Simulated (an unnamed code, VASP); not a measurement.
# Cross-check of ZrO2 (Cubic zirconia) between VASP and the unnamed code, part 2 of 3

Wanted: the spread between two codes on one cell, functional and k mesh. The cell is taken from a series of runs on this material, whose earlier steps may have relaxed, scaled, displaced or heated it; both programs get it as it stands.

VASP 6.6.1 and the unnamed code.

So far: Set-up; the unnamed code: zone-centre phonons, LDA, pair 1.

## (3) VASP: zone-centre phonons, LDA, pair 1

Level of this step: LDA; plane waves and PAW (O, Zr_sv) (VASP).

The same cell, functional (in two slightly different forms) and mesh now go to VASP, with its own data sets.

Lines of VASP's logs that name or quote its potential files are left out.

File INCAR:

```
SYSTEM = ZrO2
PREC = Accurate
ENCUT = 600
EDIFF = 1E-08
NELM = 120
ISMEAR = 0
SIGMA = 0.01
LREAL = .FALSE.
ALGO = Normal
GGA = CA
NBANDS = 18
LASPH = .TRUE.
LORBIT = 11
LWAVE = .FALSE.
LCHARG = .FALSE.
ISIF = 2
IBRION = 8
LEPSILON = .TRUE.
GGA_COMPAT = .FALSE.
EFERMI = MIDGAP
KPAR = 2
```

File POSCAR:

```
ZrO2
1.0
    0.0000000000      2.4629721359      2.5350054273
    2.4629721359      0.0000000000      2.5350054273
    2.4629721359      2.4629721359      0.0000000000
O Zr
2 1
Direct
    0.2500000000      0.2500000000      0.2500000000
    0.7500000000      0.7500000000      0.7500000000
    0.0000000000      0.0000000000      0.0000000000
```

File KPOINTS:

```
Automatic mesh
0
Gamma
8 8 8
0 0 0
```

PAW data sets: O and Zr_sv (LDA family, release 64).

Run with:

```bash
$ mpirun -np 2 vasp_std
```

What it wrote:

```text
[banner, memory and clock lines left out]
running    2 mpi-ranks, on    1 nodes
 distrk:  each k-point on    1 cores,    2 groups
 distr:  one band on    1 cores,    1 groups

 POSCAR found type information on POSCAR O Zr
 POSCAR found :  2 types and       3 ions
 LDA part: xc-table for (Slater(with rela. corr.)+CA(PZ))
 , standard interpolation
 POSCAR, INCAR and KPOINTS ok, starting setup
 FFT: planning ... GRIDC
 FFT: planning ... GRID_SOFT
 FFT: planning ... GRID
 WAVECAR not read
 entering main loop
       N       E                     dE             d eps       ncg     rms          rms(c)
DAV:   1     0.197688822403E+03    0.19769E+03   -0.15856E+04  2124   0.155E+03
DAV:   2    -0.276809012089E+02   -0.22537E+03   -0.22001E+03  2600   0.380E+02
DAV:   3    -0.371153119552E+02   -0.94344E+01   -0.93958E+01  2822   0.749E+01
DAV:   4    -0.373849578905E+02   -0.26965E+00   -0.26943E+00  2882   0.101E+01
DAV:   5    -0.373896665259E+02   -0.47086E-02   -0.47085E-02  2690   0.132E+00    0.284E+01
DAV:   6    -0.314443811926E+02    0.59453E+01   -0.24103E+01  2208   0.415E+01    0.106E+01
DAV:   7    -0.313710953980E+02    0.73286E-01   -0.12644E+00  2860   0.824E+00    0.819E+00
DAV:   8    -0.313181464230E+02    0.52949E-01   -0.23189E-01  2212   0.451E+00    0.136E+00
DAV:   9    -0.313122377397E+02    0.59087E-02   -0.36040E-02  2400   0.141E+00    0.491E-01
DAV:  10    -0.313122507911E+02   -0.13051E-04   -0.43529E-03  2206   0.678E-01    0.261E-01
DAV:  11    -0.313121656594E+02    0.85132E-04   -0.85031E-04  2152   0.294E-01    0.665E-02
DAV:  12    -0.313121458660E+02    0.19793E-04   -0.85289E-05  2354   0.832E-02    0.111E-02
DAV:  13    -0.313121457963E+02    0.69769E-07   -0.25288E-06  2532   0.150E-02    0.508E-03
DAV:  14    -0.313121457329E+02    0.63355E-07   -0.22552E-07  2822   0.377E-03    0.434E-03
DAV:  15    -0.313121457165E+02    0.16419E-07   -0.48652E-08  2248   0.232E-03    0.378E-04
DAV:  16    -0.313121457164E+02    0.10732E-09   -0.39875E-09  1082   0.546E-04
   1 F= -.31312146E+02 E0= -.31312146E+02  d E =0.000000E+00
 Linear response reoptimize wavefunctions to high precision
DAV:   1    -0.313121457164E+02   -0.56389E-10   -0.26274E-09  1988   0.327E-04
DAV:   2    -0.313121457164E+02    0.20918E-10   -0.96398E-11  1074   0.567E-05
 Linear response G [H, r] |phi>, progress :
  Direction:   1
       N       E                     dE             d eps       ncg     rms
RMM:   1    -0.905546006456E+02   -0.90555E+02    0.73008E+02  4731   0.161E+02
RMM:   2    -0.917455616265E+02   -0.11910E+01   -0.19769E+01  3805   0.293E+01
RMM:   3    -0.933255357777E+02   -0.15800E+01   -0.10179E+01  4671   0.982E+00
RMM:   4    -0.935155245354E+02   -0.18999E+00   -0.14415E+00  4974   0.387E+00
RMM:   5    -0.935579050909E+02   -0.42381E-01   -0.26786E-01  5001   0.141E+00
RMM:   6    -0.935647264583E+02   -0.68214E-02   -0.53514E-02  4997   0.569E-01
RMM:   7    -0.935656220493E+02   -0.89559E-03    0.61995E-02  4814   0.238E-01
RMM:   8    -0.935662038944E+02   -0.58185E-03    0.37455E-02  4868   0.113E-01
RMM:   9    -0.935663681464E+02   -0.16425E-03    0.31786E-02  4849   0.570E-02
RMM:  10    -0.935663405393E+02    0.27607E-04    0.16018E-02  4832   0.304E-02
RMM:  11    -0.935663680625E+02   -0.27523E-04    0.10480E-02  4802   0.166E-02
RMM:  12    -0.935663616075E+02    0.64550E-05    0.58613E-03  4697   0.938E-03
RMM:  13    -0.935663681213E+02   -0.65138E-05    0.41488E-03  4584   0.548E-03
RMM:  14    -0.935663649827E+02    0.31386E-05    0.20514E-03  4325   0.328E-03
[...]
RMM:  19    -0.935663655410E+02   -0.80104E-06    0.15557E-04  3080   0.527E-04
RMM:  20    -0.935663650318E+02    0.50913E-06    0.50470E-05  2917   0.439E-04
RMM:  21    -0.935663654108E+02   -0.37891E-06    0.33130E-05  2791   0.388E-04
RMM:  22    -0.935663649073E+02    0.50344E-06    0.17383E-06  2682   0.356E-04
RMM:  23    -0.935663651191E+02   -0.21178E-06   -0.82008E-07  2618   0.336E-04
RMM:  24    -0.935663647966E+02    0.32248E-06   -0.65619E-06  2522   0.324E-04
RMM:  25    -0.935663649899E+02   -0.19325E-06   -0.71878E-06  2462   0.317E-04
RMM:  26    -0.935663647713E+02    0.21853E-06   -0.65620E-06  2383   0.312E-04
 Linear response G [H, r] |phi>, progress :
  Direction:   2
       N       E                     dE             d eps       ncg     rms
RMM:   1    -0.910039422775E+02   -0.91004E+02    0.70656E+02  4693   0.158E+02
RMM:   2    -0.902327640668E+02    0.77118E+00   -0.17556E+01  3775   0.284E+01
RMM:   3    -0.916223481304E+02   -0.13896E+01   -0.84808E+00  4619   0.924E+00
RMM:   4    -0.918423461226E+02   -0.22000E+00   -0.14008E+00  4940   0.371E+00
[...]
RMM:  13    -0.418621049062E+00   -0.66488E-06   -0.89790E-06  7757   0.788E-04    0.647E-05
RMM:  14    -0.418621476616E+00   -0.42755E-06   -0.59141E-06  7377   0.455E-04    0.477E-05
RMM:  15    -0.418621198814E+00    0.27780E-06   -0.37155E-06  6331   0.271E-04    0.395E-05
RMM:  16    -0.418621382270E+00   -0.18346E-06   -0.24838E-06  5457   0.168E-04    0.526E-06
 change of polarisation eV/A/(eV/A) component  2 :     0.004     0.805     0.008
 dielectric tensor                  component  2 :     0.023     5.734     0.048
 Linear response to external field, progress :
  Direction:   3
[...]
RMM:   9    -0.361794762855E+00   -0.47617E-05   -0.48891E-06 13793   0.251E-03    0.247E-04
RMM:  10    -0.361794099159E+00    0.66370E-06   -0.35329E-06 14075   0.122E-03    0.582E-05
RMM:  11    -0.361793773305E+00    0.32585E-06   -0.15202E-06 14348   0.615E-04    0.449E-05
RMM:  12    -0.361793949310E+00   -0.17601E-06   -0.13702E-06 14054   0.309E-04    0.229E-05
RMM:  13    -0.361794025408E+00   -0.76098E-07   -0.38768E-07 14378   0.168E-04    0.106E-05
RMM:  14    -0.361794020409E+00    0.49998E-08   -0.38545E-07 14245   0.923E-05    0.810E-06
RMM:  15    -0.361794041602E+00   -0.21194E-07   -0.14750E-07 13797   0.530E-05    0.290E-06
RMM:  16    -0.361794058126E+00   -0.16524E-07   -0.12823E-07 13784   0.322E-05    0.101E-06
RMM:  17    -0.361794058890E+00   -0.76358E-09   -0.42140E-08 13654   0.197E-05    0.762E-07
 first order change of Fermi-energy  -0.89245E-04
 force on displaced ion       1 direction 1 : -13.556  -0.000  -0.000
 Born effective charge ion    1 direction 1 :  -2.847   0.000   0.000
 Linear response progress:
  Degree of freedom:   2/  4
       N       E                     dE             d eps       ncg     rms          rms(c)
RMM:   1    -0.371453658247E+00   -0.37145E+00    0.16998E-01  7735   0.358E+00
RMM:   2    -0.358210453698E+00    0.13243E-01   -0.10925E-02  6356   0.696E-01    0.234E-01
RMM:   3    -0.359669666873E+00   -0.14592E-02   -0.25454E-03  6796   0.272E-01    0.125E-01
RMM:   4    -0.361591128832E+00   -0.19215E-02   -0.94818E-04  6656   0.186E-01    0.247E-02
RMM:   5    -0.361704549043E+00   -0.11342E-03   -0.35384E-04  7889   0.660E-02    0.731E-03
RMM:   6    -0.361737597900E+00   -0.33049E-04   -0.45212E-05  8090   0.239E-02    0.473E-03
RMM:   7    -0.361718334825E+00    0.19263E-04   -0.96415E-06  7841   0.110E-02    0.125E-03
RMM:   8    -0.361732138829E+00   -0.13804E-04   -0.26477E-06  8052   0.501E-03    0.677E-04
RMM:   9    -0.361736943392E+00   -0.48046E-05   -0.27426E-06  8366   0.243E-03    0.170E-04
RMM:  10    -0.361736485454E+00    0.45794E-06   -0.25555E-06  8480   0.116E-03    0.763E-05
RMM:  11    -0.361735914248E+00    0.57121E-06   -0.14527E-06  8626   0.594E-04    0.511E-05
RMM:  12    -0.361736091706E+00   -0.17746E-06   -0.98513E-07  8429   0.302E-04    0.276E-05
RMM:  13    -0.361736203562E+00   -0.11186E-06   -0.33104E-07  8604   0.167E-04    0.104E-05
RMM:  14    -0.361736197814E+00    0.57486E-08   -0.28278E-07  8657   0.930E-05    0.673E-06
RMM:  15    -0.361736217787E+00   -0.19974E-07   -0.12828E-07  8477   0.545E-05    0.347E-06
RMM:  16    -0.361736228007E+00   -0.10219E-07   -0.10015E-07  8195   0.340E-05    0.130E-06
RMM:  17    -0.361736234040E+00   -0.60331E-08   -0.41916E-08  8032   0.226E-05    0.867E-07
 first order change of Fermi-energy   0.83122E-04
 force on displaced ion       1 direction 3 :   0.000   0.000 -11.887
 Born effective charge ion    1 direction 3 :   0.000   0.000  -2.942
 Linear response progress:
  Degree of freedom:   3/  4
       N       E                     dE             d eps       ncg     rms          rms(c)
RMM:   1    -0.708938636966E+00   -0.70894E+00    0.18472E+00  4249   0.122E+01
RMM:   2    -0.663002284086E+00    0.45936E-01   -0.98130E-02  5293   0.221E+00    0.211E-01
RMM:   3    -0.665133365089E+00   -0.21311E-02   -0.30501E-02  6220   0.640E-01    0.793E-02
RMM:   4    -0.666833870542E+00   -0.17005E-02   -0.89806E-03  7897   0.274E-01    0.434E-02
RMM:   5    -0.667143885683E+00   -0.31002E-03   -0.67571E-04  7813   0.978E-02    0.117E-02
RMM:   6    -0.667129664273E+00    0.14221E-04   -0.13909E-04  8108   0.421E-02    0.367E-03
RMM:   7    -0.667109538107E+00    0.20126E-04   -0.26499E-05  8133   0.191E-02    0.130E-03
RMM:   8    -0.667108723899E+00    0.81421E-06   -0.55600E-06  8252   0.914E-03    0.117E-03
RMM:   9    -0.667108440258E+00    0.28364E-06   -0.92989E-06  7899   0.543E-03    0.440E-04
RMM:  10    -0.667109082385E+00   -0.64213E-06   -0.57039E-06  8154   0.301E-03    0.122E-04
RMM:  11    -0.667109576795E+00   -0.49441E-06   -0.58456E-06  8477   0.186E-03    0.594E-05
RMM:  12    -0.667109290651E+00    0.28614E-06   -0.32224E-06  8429   0.117E-03    0.105E-04
RMM:  13    -0.667110139063E+00   -0.84841E-06   -0.31764E-06  8366   0.810E-04    0.861E-05
RMM:  14    -0.667110912019E+00   -0.77296E-06   -0.21491E-06  8486   0.567E-04    0.960E-05
RMM:  15    -0.667111143347E+00   -0.23133E-06   -0.21273E-06  8781   0.408E-04    0.103E-04
 first order change of Fermi-energy   0.60574E-04
 force on displaced ion       3 direction 1 :  -7.962   0.000   0.000
 Born effective charge ion    3 direction 1 :   5.694   0.000   0.000
 Linear response progress:
  Degree of freedom:   4/  4
       N       E                     dE             d eps       ncg     rms          rms(c)
RMM:   1    -0.706334700108E+00   -0.70633E+00    0.19228E+00  2702   0.122E+01
RMM:   2    -0.661682292305E+00    0.44652E-01   -0.95453E-02  3268   0.216E+00    0.211E-01
RMM:   3    -0.663784683417E+00   -0.21024E-02   -0.31004E-02  3740   0.631E-01    0.795E-02
RMM:   4    -0.665477928227E+00   -0.16932E-02   -0.90510E-03  4712   0.270E-01    0.434E-02
RMM:   5    -0.665793456687E+00   -0.31553E-03   -0.70137E-04  4685   0.959E-02    0.128E-02
RMM:   6    -0.665770891986E+00    0.22565E-04   -0.13051E-04  4856   0.404E-02    0.324E-03
RMM:   7    -0.665749802426E+00    0.21090E-04   -0.24900E-05  4910   0.178E-02    0.133E-03
RMM:   8    -0.665748107731E+00    0.16947E-05    0.19773E-06  4912   0.853E-03    0.852E-04
RMM:   9    -0.665749157341E+00   -0.10496E-05    0.25333E-06  4785   0.475E-03    0.201E-04
RMM:  10    -0.665749932143E+00   -0.77480E-06    0.30476E-06  4948   0.259E-03    0.227E-04
RMM:  11    -0.665750244137E+00   -0.31199E-06    0.19088E-06  4968   0.158E-03    0.105E-04
RMM:  12    -0.665749931522E+00    0.31262E-06    0.18833E-06  5013   0.997E-04    0.162E-04
RMM:  13    -0.665750482332E+00   -0.55081E-06    0.13655E-06  4800   0.707E-04    0.817E-05
RMM:  14    -0.665751230036E+00   -0.74770E-06    0.11801E-06  5114   0.481E-04    0.791E-05
RMM:  15    -0.665751360741E+00   -0.13071E-06    0.94143E-07  5240   0.337E-04    0.783E-05
RMM:  16    -0.665751444827E+00   -0.84086E-07    0.72719E-07  5210   0.242E-04    0.808E-05
 first order change of Fermi-energy  -0.13102E-04
 force on displaced ion       3 direction 3 :   0.000   0.000  -8.063
 Born effective charge ion    3 direction 3 :   0.000   0.000   5.884
 Born effective charges drift removed
 Linear response finished
```

Parts of OUTCAR (step 3):

```text
ion  position               nearest neighbor table
   1  0.250  0.250  0.250-   3 2.15   3 2.15   3 2.15   3 2.15
   2  0.750  0.750  0.750-   3 2.15   3 2.15   3 2.15   3 2.15
   3  0.000  0.000  0.000-   2 2.15   2 2.15   1 2.15   2 2.15   1 2.15   1 2.15   2 2.15   1 2.15

  LATTYP: Found a body centered tetragonal cell.
 ALAT       =     3.4831685983
 C/A-ratio  =     1.4555743460

 Subroutine GETGRP returns: Found 16 space group operations
 (whereof 16 operations were pure point group operations)

The static configuration has the point symmetry D_4h.

 Found     59 irreducible k-points:

   k-points           NKPTS =     59   k-points in BZ     NKDIM =     59   number of bands    NBANDS=     18

   dimension x,y,z NGX =    28 NGY =   28 NGZ =   28
   dimension x,y,z NGXF=    56 NGYF=   56 NGZF=   56

   ENCUT  =  600.0 eV  44.10 Ry    6.64 a.u.   7.06  7.06  6.96*2*pi/ulx,y,z

   NELECT =      24.0000    total number of electrons

 k-points in reciprocal lattice and weights: Automatic mesh
   0.00000000  0.00000000  0.00000000       0.002
   0.12500000  0.00000000  0.00000000       0.016
   0.25000000  0.00000000  0.00000000       0.016
   0.37500000  0.00000000  0.00000000       0.016
   0.50000000  0.00000000  0.00000000       0.008
   0.12500000  0.12500000  0.00000000       0.004
   0.25000000  0.12500000  0.00000000       0.016
   0.37500000  0.12500000  0.00000000       0.016
   0.50000000  0.12500000  0.00000000       0.016
[...]
-0.37500000  0.12500000  0.50000000       0.008
  -0.25000000  0.25000000  0.50000000       0.004

 average (electrostatic) potential at core
       1 -66.9054       2 -66.9054       3 -74.4693

  Total        2.7785649      2.7785649      0.1294414      0.0000000      0.0000000      0.0000000
  in kB      144.7448892    144.7448892      6.7430434      0.0000000      0.0000000      0.0000000
  external PRESSURE =      98.7442740 kB  Pullay stress =       0.0000000 kB

  energy-cutoff  :      600.00
  volume of cell :       30.76
      direct lattice vectors                 reciprocal lattice vectors
     0.000000000  2.462972136  2.535005427    -0.203006763  0.203006763  0.197238237
     2.462972136  0.000000000  2.535005427     0.203006763 -0.203006763  0.197238237
     2.462972136  2.462972136  0.000000000     0.203006763  0.203006763 -0.197238237

 POSITION                                       TOTAL-FORCE (eV/Angst)
 -----------------------------------------------------------------------------------
      1.23149      1.23149      1.26750         0.000000      0.000000      0.000000
      3.69446      3.69446      3.80251        -0.000000      0.000000     -0.000000
      0.00000      0.00000      0.00000         0.000000     -0.000000     -0.000000
 -----------------------------------------------------------------------------------
    total drift:                                0.000000      0.000000      0.000000

 MACROSCOPIC STATIC DIELECTRIC TENSOR (including local field effects in DFT)
 ------------------------------------------------------
           5.734202     0.000000    -0.000000
           0.000000     5.734202     0.000000
          -0.000000    -0.000000     5.935746
 ------------------------------------------------------

 PIEZOELECTRIC TENSOR (including local field effects)  for field in x, y, z        (C/m^2)
          XX          YY          ZZ          XY          YZ          ZX
  --------------------------------------------------------------------------------
  x     0.00000     0.00000     0.00000     0.00000     0.00000     0.00000
  y     0.00000     0.00000     0.00000     0.00000     0.00000     0.00000
  z     0.00000     0.00000     0.00000     0.00000     0.00000     0.00000

 BORN EFFECTIVE CHARGES (including local field effects) (in |e|, cummulative output)
 ---------------------------------------------------------------------------------
 ion    1
    1    -2.84702     0.00000     0.00000
    2     0.00000    -2.84702     0.00000
    3     0.00000     0.00000    -2.94194
 ion    2
    1    -2.84702     0.00000     0.00000
    2     0.00000    -2.84702     0.00000
    3     0.00000     0.00000    -2.94194
 ion    3
    1     5.69405     0.00000     0.00000
    2     0.00000     5.69405     0.00000
    3     0.00000     0.00000     5.88387

 Eigenvectors and eigenvalues of the dynamical matrix
 ----------------------------------------------------

   1 f  =   18.799906 THz   118.123294 2PiTHz  627.097370 cm-1    77.750130 meV
             X         Y         Z           dx          dy          dz
      1.231486  1.231486  1.267503     0.707104   -0.001934    0.000000
      3.694458  3.694458  3.802508    -0.707104    0.001934   -0.000000
      0.000000  0.000000  0.000000    -0.000000    0.000000    0.000000

   2 f  =   18.799906 THz   118.123294 2PiTHz  627.097370 cm-1    77.750130 meV
             X         Y         Z           dx          dy          dz
      1.231486  1.231486  1.267503     0.001934    0.707104    0.000000
      3.694458  3.694458  3.802508    -0.001934   -0.707104   -0.000000
      0.000000  0.000000  0.000000    -0.000000   -0.000000    0.000000

   3 f  =   17.372298 THz   109.153367 2PiTHz  579.477481 cm-1    71.846019 meV
             X         Y         Z           dx          dy          dz
      1.231486  1.231486  1.267503     0.000000    0.000000   -0.707107
      3.694458  3.694458  3.802508     0.000000    0.000000    0.707107
      0.000000  0.000000  0.000000    -0.000000    0.000000    0.000000

   4 f  =    9.108579 THz    57.230892 2PiTHz  303.829504 cm-1    37.670040 meV
             X         Y         Z           dx          dy          dz
      1.231486  1.231486  1.267503     0.000000   -0.000000   -0.608127
      3.694458  3.694458  3.802508     0.000000   -0.000000   -0.608127
      0.000000  0.000000  0.000000     0.000000    0.000000    0.510258

   5 f  =    9.056912 THz    56.906257 2PiTHz  302.106066 cm-1    37.456362 meV
             X         Y         Z           dx          dy          dz
      1.231486  1.231486  1.267503     0.607735   -0.025034    0.000000
      3.694458  3.694458  3.802508     0.607735   -0.025034    0.000000
      0.000000  0.000000  0.000000    -0.509531    0.020988   -0.000000

   6 f  =    9.056912 THz    56.906257 2PiTHz  302.106066 cm-1    37.456362 meV
             X         Y         Z           dx          dy          dz
      1.231486  1.231486  1.267503     0.025034    0.607735   -0.000000
      3.694458  3.694458  3.802508     0.025034    0.607735   -0.000000
      0.000000  0.000000  0.000000    -0.020988   -0.509531    0.000000

   7 f/i=    0.003845 THz     0.024159 2PiTHz    0.128257 cm-1     0.015902 meV
             X         Y         Z           dx          dy          dz
      1.231486  1.231486  1.267503    -0.019490    0.360071   -0.000000
      3.694458  3.694458  3.802508    -0.019490    0.360071   -0.000000
      0.000000  0.000000  0.000000    -0.046494    0.858939   -0.000000

   8 f/i=    0.003845 THz     0.024159 2PiTHz    0.128257 cm-1     0.015902 meV
             X         Y         Z           dx          dy          dz
      1.231486  1.231486  1.267503    -0.360071   -0.019490    0.000000
      3.694458  3.694458  3.802508    -0.360071   -0.019490    0.000000
      0.000000  0.000000  0.000000    -0.858939   -0.046494    0.000000

   9 f/i=    0.006988 THz     0.043909 2PiTHz    0.233107 cm-1     0.028902 meV
             X         Y         Z           dx          dy          dz
      1.231486  1.231486  1.267503     0.000000    0.000000    0.360807
      3.694458  3.694458  3.802508     0.000000    0.000000    0.360807
      0.000000  0.000000  0.000000     0.000000    0.000000    0.860022

 MACROSCOPIC STATIC DIELECTRIC TENSOR IONIC CONTRIBUTION
 ------------------------------------------------------
          23.972610    -0.000000    -0.000000
          -0.000000    23.972610    -0.000000
          -0.000000    -0.000000    25.291961
 ------------------------------------------------------

 ELASTIC MODULI CONTR FROM IONIC RELAXATION (kBar)
 Direction    XX          YY          ZZ          XY          YZ          ZX
 --------------------------------------------------------------------------------
 XX           0.0000      0.0000      0.0000      0.0000      0.0000      0.0000
 YY           0.0000      0.0000      0.0000      0.0000      0.0000      0.0000
 ZZ           0.0000      0.0000      0.0000      0.0000      0.0000      0.0000
 XY           0.0000      0.0000      0.0000   -478.3388      0.0000      0.0000
 YZ           0.0000      0.0000      0.0000      0.0000   -477.5185     -0.0000
 ZX           0.0000      0.0000      0.0000      0.0000      0.0000   -457.4944
 --------------------------------------------------------------------------------

 PIEZOELECTRIC TENSOR IONIC CONTR  for field in x, y, z        (C/m^2)
          XX          YY          ZZ          XY          YZ          ZX
  --------------------------------------------------------------------------------
  x     0.00000     0.00000     0.00000     0.00000     0.00000     0.00000
  y     0.00000     0.00000     0.00000    -0.00000     0.00000     0.00000
  z     0.00000     0.00000     0.00000     0.00000    -0.00000     0.00000
```

Energies printed during the response cycles are not total energies of the cell.

(Continued in part 3 of 3.)

[Lines on the potential files, build, host, timing and source positions are cut from VASP's logs without a mark.]

[Logs are printed without paths, hosts, clocks, repeated set-up lines and the standing remarks that a program may print on its own settings, such as how far it seeks lower states.]

[Hosts, paths, dates, database ids (printed as entryN), source tags and the programs' standing remarks are cut or masked in the printed files.]

[VASP runs that did not converge can be left out without a line of their own.]
